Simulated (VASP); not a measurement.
# YIn3 (Pm-3m) in VASP: settings compared

Aim: see how the results for YIn3 move with the level of theory and the settings. Levels: LDA, BLYP, r2SCAN. Tasks: single point.

Program: VASP 6.6.1. These are calculated values, not measurements. Logs are shortened: lines on timing, memory, paths and dates and some standing lists are left out, and cuts for length are marked.

## Step 1: The cell of the first run

The structure is cubic, space group Pm-3m (No. 221). Conventional cell: a = 4.600 Å, b = 4.600 Å, c = 4.600 Å, α = 90.00°, β = 90.00°, γ = 90.00°. Within 4.3 Å of Y (site symmetry m-3m) lie 12 In at 3.25 Å. Within 4.3 Å of In (site symmetry 4/mmm) lie 4 Y at 3.25 Å and 8 In at 3.25 Å.

## Step 2: Single point, LDA

The input, INCAR:

```
SYSTEM = YIn3
PREC = Accurate ; ENCUT = 520
EDIFF = 1E-6 ; ISMEAR = 1
SIGMA = 0.1 ; LREAL = .FALSE.
LASPH = .TRUE. ; NELM = 60
ALGO = Normal ; ISIF = 2
LWAVE = .FALSE. ; LCHARG = .TRUE.
LELF = .TRUE. ; LVHAR = .TRUE.
NBANDS = 33
```

The input, KPOINTS:

```
Automatic mesh
0
Gamma
  6 6 6
  0.5 0.5 0.5
```

The input, POSCAR:

```
YIn3
1.0
    4.6000000000      0.0000000000      0.0000000000
    0.0000000000      4.6000000000      0.0000000000
    0.0000000000      0.0000000000      4.6000000000
Y In
1 3
Direct
    0.0000000000      0.0000000000      0.0000000000
    0.0000000000      0.5000000000      0.5000000000
    0.5000000000      0.0000000000      0.5000000000
    0.5000000000      0.5000000000      0.0000000000
```

Potentials or basis: VASP PAW LDA potentials, release 64 (Y_sv, In_d).

Launch:

```bash
> cat potpaw_LDA.64/Y_sv/POTCAR potpaw_LDA.64/In_d/POTCAR > POTCAR
> mpirun -np 1 vasp_std > vasp.out
```

OUTCAR:

```text
SYSTEM = YIn3
   PREC = Accurate
   ENCUT = 520
   EDIFF = 1E-6
   ISMEAR = 1
   LREAL = .FALSE.
   LASPH = .TRUE.
   NELM = 60
   ISIF = 2

 ion  position               nearest neighbor table
   1  0.000  0.000  0.000-   2 3.25   3 3.25   4 3.25   2 3.25   3 3.25   2 3.25   4 3.25   2 3.25
                             3 3.25   4 3.25   3 3.25   4 3.25
   2  0.000  0.500  0.500-   1 3.25   3 3.25   4 3.25   1 3.25   4 3.25   1 3.25   3 3.25   1 3.25
                             3 3.25   4 3.25   4 3.25   3 3.25
   3  0.500  0.000  0.500-   1 3.25   2 3.25   4 3.25   1 3.25   4 3.25   2 3.25   4 3.25   4 3.25
                             1 3.25   2 3.25   1 3.25   2 3.25
   4  0.500  0.500  0.000-   1 3.25   2 3.25   3 3.25   2 3.25   3 3.25   1 3.25   3 3.25   3 3.25
                             1 3.25   2 3.25   2 3.25   1 3.25

  LATTYP: Found a simple cubic cell.
 ALAT       =     4.6000000000

  Lattice vectors:

 A1 = (   4.6000000000,   0.0000000000,   0.0000000000)
 A2 = (   0.0000000000,   4.6000000000,   0.0000000000)
 A3 = (   0.0000000000,   0.0000000000,   4.6000000000)

Analysis of symmetry for initial positions (statically):
=====================================================================
 Subroutine PRICEL returns:
 Original cell was already a primitive cell.

 Routine SETGRP: Setting up the symmetry group for a
 simple cubic supercell.

 Subroutine GETGRP returns: Found 48 space group operations
[... 9 lines left out ...]

 Routine SETGRP: Setting up the symmetry group for a
 simple cubic supercell.

 Subroutine GETGRP returns: Found 48 space group operations
[... 11 lines left out ...]
                                     Primitive cell

  volume of cell :      97.3360

  direct lattice vectors                    reciprocal lattice vectors
     4.600000000  0.000000000  0.000000000     0.217391304  0.000000000  0.000000000
     0.000000000  4.600000000  0.000000000     0.000000000  0.217391304  0.000000000
     0.000000000  0.000000000  4.600000000     0.000000000  0.000000000  0.217391304

  length of vectors
     4.600000000  4.600000000  4.600000000     0.217391304  0.217391304  0.217391304

  position of ions in fractional coordinates (direct lattice)
     0.000000000  0.000000000  0.000000000
     0.000000000  0.500000000  0.500000000
     0.500000000  0.000000000  0.500000000
     0.500000000  0.500000000  0.000000000

  ion indices of the primitive-cell ions
   primitive index   ion index
                 1           1
                 2           2
                 3           3
                 4           4

----------------------------------------------------------------------------------------

 KPOINTS: Automatic mesh

Automatic generation of k-mesh.
 Grid dimensions read from file:
 generate k-points for:    6    6    6

 Generating k-lattice:

  Cartesian coordinates                     Fractional coordinates (reciprocal lattice)
     0.036231884  0.000000000  0.000000000     0.166666667  0.000000000  0.000000000
     0.000000000  0.036231884  0.000000000     0.000000000  0.166666667  0.000000000
     0.000000000  0.000000000  0.036231884     0.000000000  0.000000000  0.166666667

  Length of vectors
     0.036231884  0.036231884  0.036231884

  Shift w.r.t. Gamma in fractional coordinates (k-lattice)
     0.500000000  0.500000000  0.500000000

 Subroutine IBZKPT returns following result:
 ===========================================

 Found     10 irreducible k-points:

 Following reciprocal coordinates:
            Coordinates               Weight
  0.083333  0.083333  0.083333      8.000000
  0.250000  0.083333  0.083333     24.000000
  0.416667  0.083333  0.083333     24.000000
  0.250000  0.250000  0.083333     24.000000
  0.416667  0.250000  0.083333     48.000000
  0.416667  0.416667  0.083333     24.000000
  0.250000  0.250000  0.250000      8.000000
  0.416667  0.250000  0.250000     24.000000
  0.416667  0.416667  0.250000     24.000000
  0.416667  0.416667  0.416667      8.000000
   k-points           NKPTS =     10   k-points in BZ     NKDIM =     10   number of bands    NBANDS=     33
   number of dos      NEDOS =    301   number of ions     NIONS =      4
   total plane-waves  NPLWV =  46656
   dimension x,y,z NGX =    36 NGY =   36 NGZ =   36
   dimension x,y,z NGXF=    72 NGYF=   72 NGZF=   72
   ions per type =               1   3
   NGX,Y,Z   is equivalent  to a cutoff of  13.01, 13.01, 13.01 a.u.
   NGXF,Y,Z  is equivalent  to a cutoff of  26.02, 26.02, 26.02 a.u.
 SYSTEM =  YIn3
   PREC   = accura    normal or accurate (medium, high low for compatibility)
   ISTART =      0    job   : 0-new  1-cont  2-samecut
   ICHARG =      2    charge: 1-file 2-atom 10-const
   ISPIN  =      1    spin polarized calculation?
   LNONCOLLINEAR =      F non collinear calculations
   LSORBIT =      F    spin-orbit coupling
   LASPH  =      T    aspherical Exc in radial PAW
   ENCUT  =  520.0 eV  38.22 Ry    6.18 a.u.   8.55  8.55  8.55*2*pi/ulx,y,z
   NELM   =     60;   NELMIN=  2; NELMDL= -5     # of ELM steps
   EDIFF  = 0.1E-05   stopping-criterion for ELM
   LREAL  =      F    real-space projection
   EDIFFG = 0.1E-04   stopping-criterion for IOM
   NSW    =      0    number of steps for IOM
   IBRION =     -1    ionic relax: 0-MD 1-quasi-New 2-CG
   NFREE  =      0    steps in history (QN), initial steepest desc. (CG)
   ISIF   =      2    stress and relaxation
   ISYM   =      2    0-nonsym 1-usesym 2-fastsym
   POTIM  = 0.5000    time-step for ionic-motion
   TEBEG  =    0.0;   TEEND  =   0.0 temperature during run
   PSTRESS=    0.0 pullay stress
   NELECT =      50.0000    total number of electrons
   NUPDOWN=      -1.0000    fix difference up-down
   EMIN   =  10.00;   EMAX   =-10.00  energy-range for DOS
   EFERMI =   0.00;   METHOD = LEGACY
   ISMEAR =     1;   SIGMA  =   0.10  broadening in eV -4-tet -1-fermi 0-gaus
   EFERMI_NEDOS =   21; number of points for ismear=-14 and -15
   IALGO  =     38    algorithm
   IMIX   =      4    mixing-type and parameters
     AMIX     =   0.40;   BMIX     =  1.00
     AMIX_MAG =   1.60;   BMIX_MAG =  1.00
  volume/ion in A,a.u.               =      24.33       164.21
  Fermi-wavevector in a.u.,A,eV,Ry     =   1.311114  2.477646 23.388673  1.719019
  Thomas-Fermi vector in A             =   2.441597
   LORBIT       =      0    0 simple, 1 ext, 2 COOP (PROOUT), +10 PAW based schemes
   GGA     = CA    functional components
   LHFCALC =     F    Hartree Fock is set to
   AEXX    =    0.0000 exact exchange contribution
   IVDW    =     0    specifies the selected vdW correction
   LEPSILON=     F    determine dielectric tensor
   LRPA    =     F    only Hartree local field effects (RPA)
 non-spin polarized calculation
 Methfessel and Paxton  Order N= 1 SIGMA  =   0.10
  energy-cutoff  :      520.00
  volume of cell :       97.34
 maximum number of plane-waves:      2637
 NGX is ok and might be reduce to    36
   NGX = 17   NGY = 17   NGZ = 17

 number of electron      49.9999964 magnetization

 Free energy of the ion-electron system (eV)
  ---------------------------------------------------
  ext. energy  EPLUGINS =         0.00000000
  ---------------------------------------------------
  free energy    TOTEN  =       -18.60766187 eV

  energy without entropy =      -18.60419483  energy(sigma->0) =      -18.60650619

 E-fermi :   7.4151     XC(G=0): -10.8919

 val. band max:        7.4127855894   @ k =   0.2500   0.2500   0.0833
 cond. band min:       7.4581787492   @ k =   0.2500   0.2500   0.0833
 fundamental gap:      0.0453931597
 Fermi energy:         7.4150810777

 k-point     1 :       0.0833    0.0833    0.0833
  band No.  band energies     occupation
      1     -35.2415      2.00000
      2     -15.4014      2.00000
      3     -15.3994      2.00000
      4     -15.3994      2.00000
      5      -7.5017      2.00000
      6      -7.4845      2.00000
[... 25 lines left out ...]
     32      11.3482      0.00000
     33      12.4635      0.00000

 k-point     2 :       0.2500    0.0833    0.0833
  band No.  band energies     occupation
      1     -35.2411      2.00000
      2     -15.4174      2.00000
      3     -15.4014      2.00000
      4     -15.4003      2.00000
      5      -7.4771      2.00000
      6      -7.4487      2.00000
[... 25 lines left out ...]
     32      12.0731      0.00000
     33      12.0858      0.00000

 k-point     3 :       0.4167    0.0833    0.0833
  band No.  band energies     occupation
      1     -35.2407      2.00000
      2     -15.4343      2.00000
      3     -15.4025      2.00000
      4     -15.4012      2.00000
      5      -7.4599      2.00000
      6      -7.3733      2.00000
[... 25 lines left out ...]
     32      11.4802      0.00000
     33      11.8057      0.00000

 k-point     4 :       0.2500    0.2500    0.0833
  band No.  band energies     occupation
      1     -35.2407      2.00000
      2     -15.4189      2.00000
      3     -15.4135      2.00000
      4     -15.4016      2.00000
      5      -7.4450      2.00000
      6      -7.4110      2.00000
[... 25 lines left out ...]
     32      11.8333      0.00000
     33      12.8853      0.00000

 k-point     5 :       0.4167    0.2500    0.0833
  band No.  band energies     occupation
      1     -35.2403      2.00000
      2     -15.4312      2.00000
      3     -15.4149      2.00000
      4     -15.4024      2.00000
      5      -7.4108      2.00000
      6      -7.3628      2.00000
[... 25 lines left out ...]
     32      11.9203      0.00000
     33      12.5358      0.00000

 k-point     6 :       0.4167    0.4167    0.0833
  band No.  band energies     occupation
      1     -35.2400      2.00000
      2     -15.4286      2.00000
      3     -15.4273      2.00000
      4     -15.4032      2.00000
      5      -7.3598      2.00000
      6      -7.3310      2.00000
[... 25 lines left out ...]
     32      12.0169      0.00000
     33      12.7147      0.00000

 k-point     7 :       0.2500    0.2500    0.2500
  band No.  band energies     occupation
      1     -35.2404      2.00000
      2     -15.4200      2.00000
      3     -15.4122      2.00000
      4     -15.4122      2.00000
      5      -7.4426      2.00000
      6      -7.3741      2.00000
[... 25 lines left out ...]
     32      12.7975      0.00000
     33      12.8215      0.00000

 k-point     8 :       0.4167    0.2500    0.2500
  band No.  band energies     occupation
      1     -35.2400      2.00000
      2     -15.4281      2.00000
      3     -15.4159      2.00000
      4     -15.4110      2.00000
      5      -7.4103      2.00000
      6      -7.3456      2.00000
[... 25 lines left out ...]
     32      12.4125      0.00000
     33      12.5539      0.00000

 k-point     9 :       0.4167    0.4167    0.2500
  band No.  band energies     occupation
      1     -35.2397      2.00000
      2     -15.4254      2.00000
      3     -15.4239      2.00000
      4     -15.4120      2.00000
      5      -7.3849      2.00000
      6      -7.3387      2.00000
[... 25 lines left out ...]
     32      11.7190      0.00000
     33      13.0845      0.00000

 k-point    10 :       0.4167    0.4167    0.4167
  band No.  band energies     occupation
      1     -35.2394      2.00000
      2     -15.4225      2.00000
      3     -15.4206      2.00000
      4     -15.4206      2.00000
      5      -7.3924      2.00000
      6      -7.3644      2.00000
[... 25 lines left out ...]
     32      11.6117      0.00000
     33      15.0260      0.00000

------------------------ aborting loop because EDIFF is reached ----------------------------------------

  FORCE on cell =-STRESS in cart. coord.  units (eV):
  Direction    XX          YY          ZZ          XY          YZ          ZX
  --------------------------------------------------------------------------------------
  -------------------------------------------------------------------------------------
  Total       -2.0935423     -2.0935423     -2.0935423      0.0000000      0.0000000     -0.0000000
  in kB      -34.4602823    -34.4602823    -34.4602823      0.0000000      0.0000000     -0.0000000
  external PRESSURE =     -34.4602823 kB  Pullay stress =       0.0000000 kB

 VOLUME and BASIS-vectors are now :
 -----------------------------------------------------------------------------
  energy-cutoff  :      520.00
  volume of cell :       97.34
      direct lattice vectors                 reciprocal lattice vectors
     4.600000000  0.000000000  0.000000000     0.217391304  0.000000000  0.000000000
     0.000000000  4.600000000  0.000000000     0.000000000  0.217391304  0.000000000
     0.000000000  0.000000000  4.600000000     0.000000000  0.000000000  0.217391304

 POSITION                                       TOTAL-FORCE (eV/Angst)
 -----------------------------------------------------------------------------------
      0.00000      0.00000      0.00000         0.000000      0.000000      0.000000
      0.00000      2.30000      2.30000         0.000000      0.000000      0.000000
      2.30000      0.00000      2.30000         0.000000      0.000000      0.000000
      2.30000      2.30000      0.00000         0.000000      0.000000      0.000000
 -----------------------------------------------------------------------------------
    total drift:                                0.000000      0.000000      0.000000

  FREE ENERGIE OF THE ION-ELECTRON SYSTEM (eV)
  ---------------------------------------------------
  free  energy   TOTEN  =       -18.6076618677 eV

  energy  without entropy=      -18.6041948331  energy(sigma->0) =      -18.60650619
```

Run time: 59 s. Hardware: 1 thread of AMD EPYC 7R13, shared host; peak memory 0.19 GiB.

Results:

```yaml
Free_energy: -18.6077 eV
Pressure: -3.4 GPa
Band_gap_on_the_k_mesh: zero (bands 25 and 26 overlap by 2.56 eV)
```

Levels at points of the mesh, in eV from the Fermi level:
```csv
k point,band 22,band 23,band 24,band 25,band 26,band 27,band 28,band 29
"(0.08, 0.08, 0.08)",-3.57,-2.16,-1.03,-1.03,1.31,1.31,2.06,2.80
```

Caveat: the cell stands under tension; spin-orbit coupling is left out, which moves the levels of the heavy elements.

## Step 3: Single point, BLYP

The input, INCAR:

```
PREC = Accurate
ENCUT = 520
EDIFF = 1E-7
ISMEAR = 1
SIGMA = 0.1
LREAL = F
LASPH = T
NELM = 100
ALGO = Normal
ISIF = 2
LWAVE = F
LCHARG = T
GGA = B5
ALDAX = 1.0
AGGAX = 1.0
AGGAC = 1.0
ALDAC = 0.0
LELF = T
LVHAR = T
NBANDS = 33
```

KPOINTS is that of step 2.

POSCAR is that of step 2.

Potentials or basis: VASP PAW PBE potentials, release 64 (Y_sv, In_d).

Launch:

```bash
> cat potpaw_PBE.64/Y_sv/POTCAR potpaw_PBE.64/In_d/POTCAR > POTCAR
> mpirun -np 1 vasp_std > vasp.out
```

Wall time 2.6 min (1 thread of AMD EPYC 7R13, shared host); peak memory 0.22 GiB.

Results (log left out):

| Quantity | Value |
| --- | --- |
| Free energy | -12.2236 eV |
| Pressure | 6.0 GPa |
| Band gap on the k mesh | zero (bands 25 and 26 overlap by 2.54 eV) |

Levels at points of the mesh, in eV from the Fermi level:
```tsv
k point	band 21	band 22	band 23	band 24	band 25	band 26	band 27	band 28	band 29	band 30
(0.08, 0.08, 0.08)	-3.59	-3.59	-2.11	-1.01	-1.01	1.28	1.28	2.03	2.74	2.74
```

Caveat: the cell stands under pressure; the PAW data sets were made with another functional, which shifts forces and pressure a little; spin-orbit coupling is left out, which moves the levels of the heavy elements.

## Step 4: Single point, r2SCAN

POSCAR is that of step 3.

The input, INCAR.step1:

```
PREC = Accurate
ENCUT = 520
ISMEAR = 1
SIGMA = 0.1
LREAL = False
LASPH = True
NELM = 80
NBANDS = 33
GGA = PE
ALGO = Normal
EDIFF = 1E-4
LWAVE = True
LCHARG = False
```

The input, INCAR.step2:

```
PREC = Accurate
ENCUT = 520
EDIFF = 1E-7
ISMEAR = 1
SIGMA = 0.1
LREAL = False
LASPH = True
NELM = 80
ALGO = Normal
ISIF = 2
LWAVE = False
LCHARG = True
METAGGA = R2SCAN
LMIXTAU = True
LELF = True
LVHAR = True
NBANDS = 33
ISTART = 1
```

KPOINTS is that of step 3.

Launch:

```bash
> cat potpaw_PBE.64/Y_sv/POTCAR potpaw_PBE.64/In_d/POTCAR > POTCAR
> cp INCAR.step1 INCAR
> mpirun -np 1 vasp_std > vasp.out
> cp INCAR.step2 INCAR
> mpirun -np 1 vasp_std > vasp.out
```

Run time: 6.7 min. Hardware: 1 thread of AMD EPYC 7R13, shared host; peak memory 0.24 GiB.

The run converged. Its results:

```
Free energy            : -90.1094 eV
Pressure               : 0.6 GPa
Band gap on the k mesh : zero (bands 25 and 26 overlap by 2.81 eV)
```

Levels at points of the mesh, in eV from the Fermi level:
```tsv
k point	band 21	band 22	band 23	band 24	band 25	band 26	band 27	band 28	band 29	band 30
(0.08, 0.08, 0.08)	-3.73	-3.73	-2.41	-1.17	-1.17	1.40	1.40	2.23	3.10	3.10
```

Caveat: the PAW data sets were made with another functional, which shifts forces and pressure a little; spin-orbit coupling is left out, which moves the levels of the heavy elements.

## Step 5: Overview

```tsv
level	potentials or basis	gap on the mesh (eV)	pressure (GPa)
LDA	VASP PAW LDA potentials, release 64 (Y_sv, In_d)	none	-3.4
BLYP	VASP PAW PBE potentials, release 64 (Y_sv, In_d)	none	6.0
r2SCAN	VASP PAW PBE potentials, release 64 (Y_sv, In_d)	none	0.6
```

Alike in all rows: task single point; no spin polarisation; cell as given; k mesh 6 × 6 × 6, shifted; cutoff (eV) 520; smearing methfessel-paxton 0.1 eV.

Caveats: spin-orbit coupling is left out, which moves the levels of the heavy elements; the PAW data sets were made with another functional, which shifts forces and pressure a little (at least some runs); the cell stands under tension (at least some runs); the cell stands under pressure (at least some runs).

Total energies depend on the potentials used, so only differences within one code and one set of settings carry meaning.
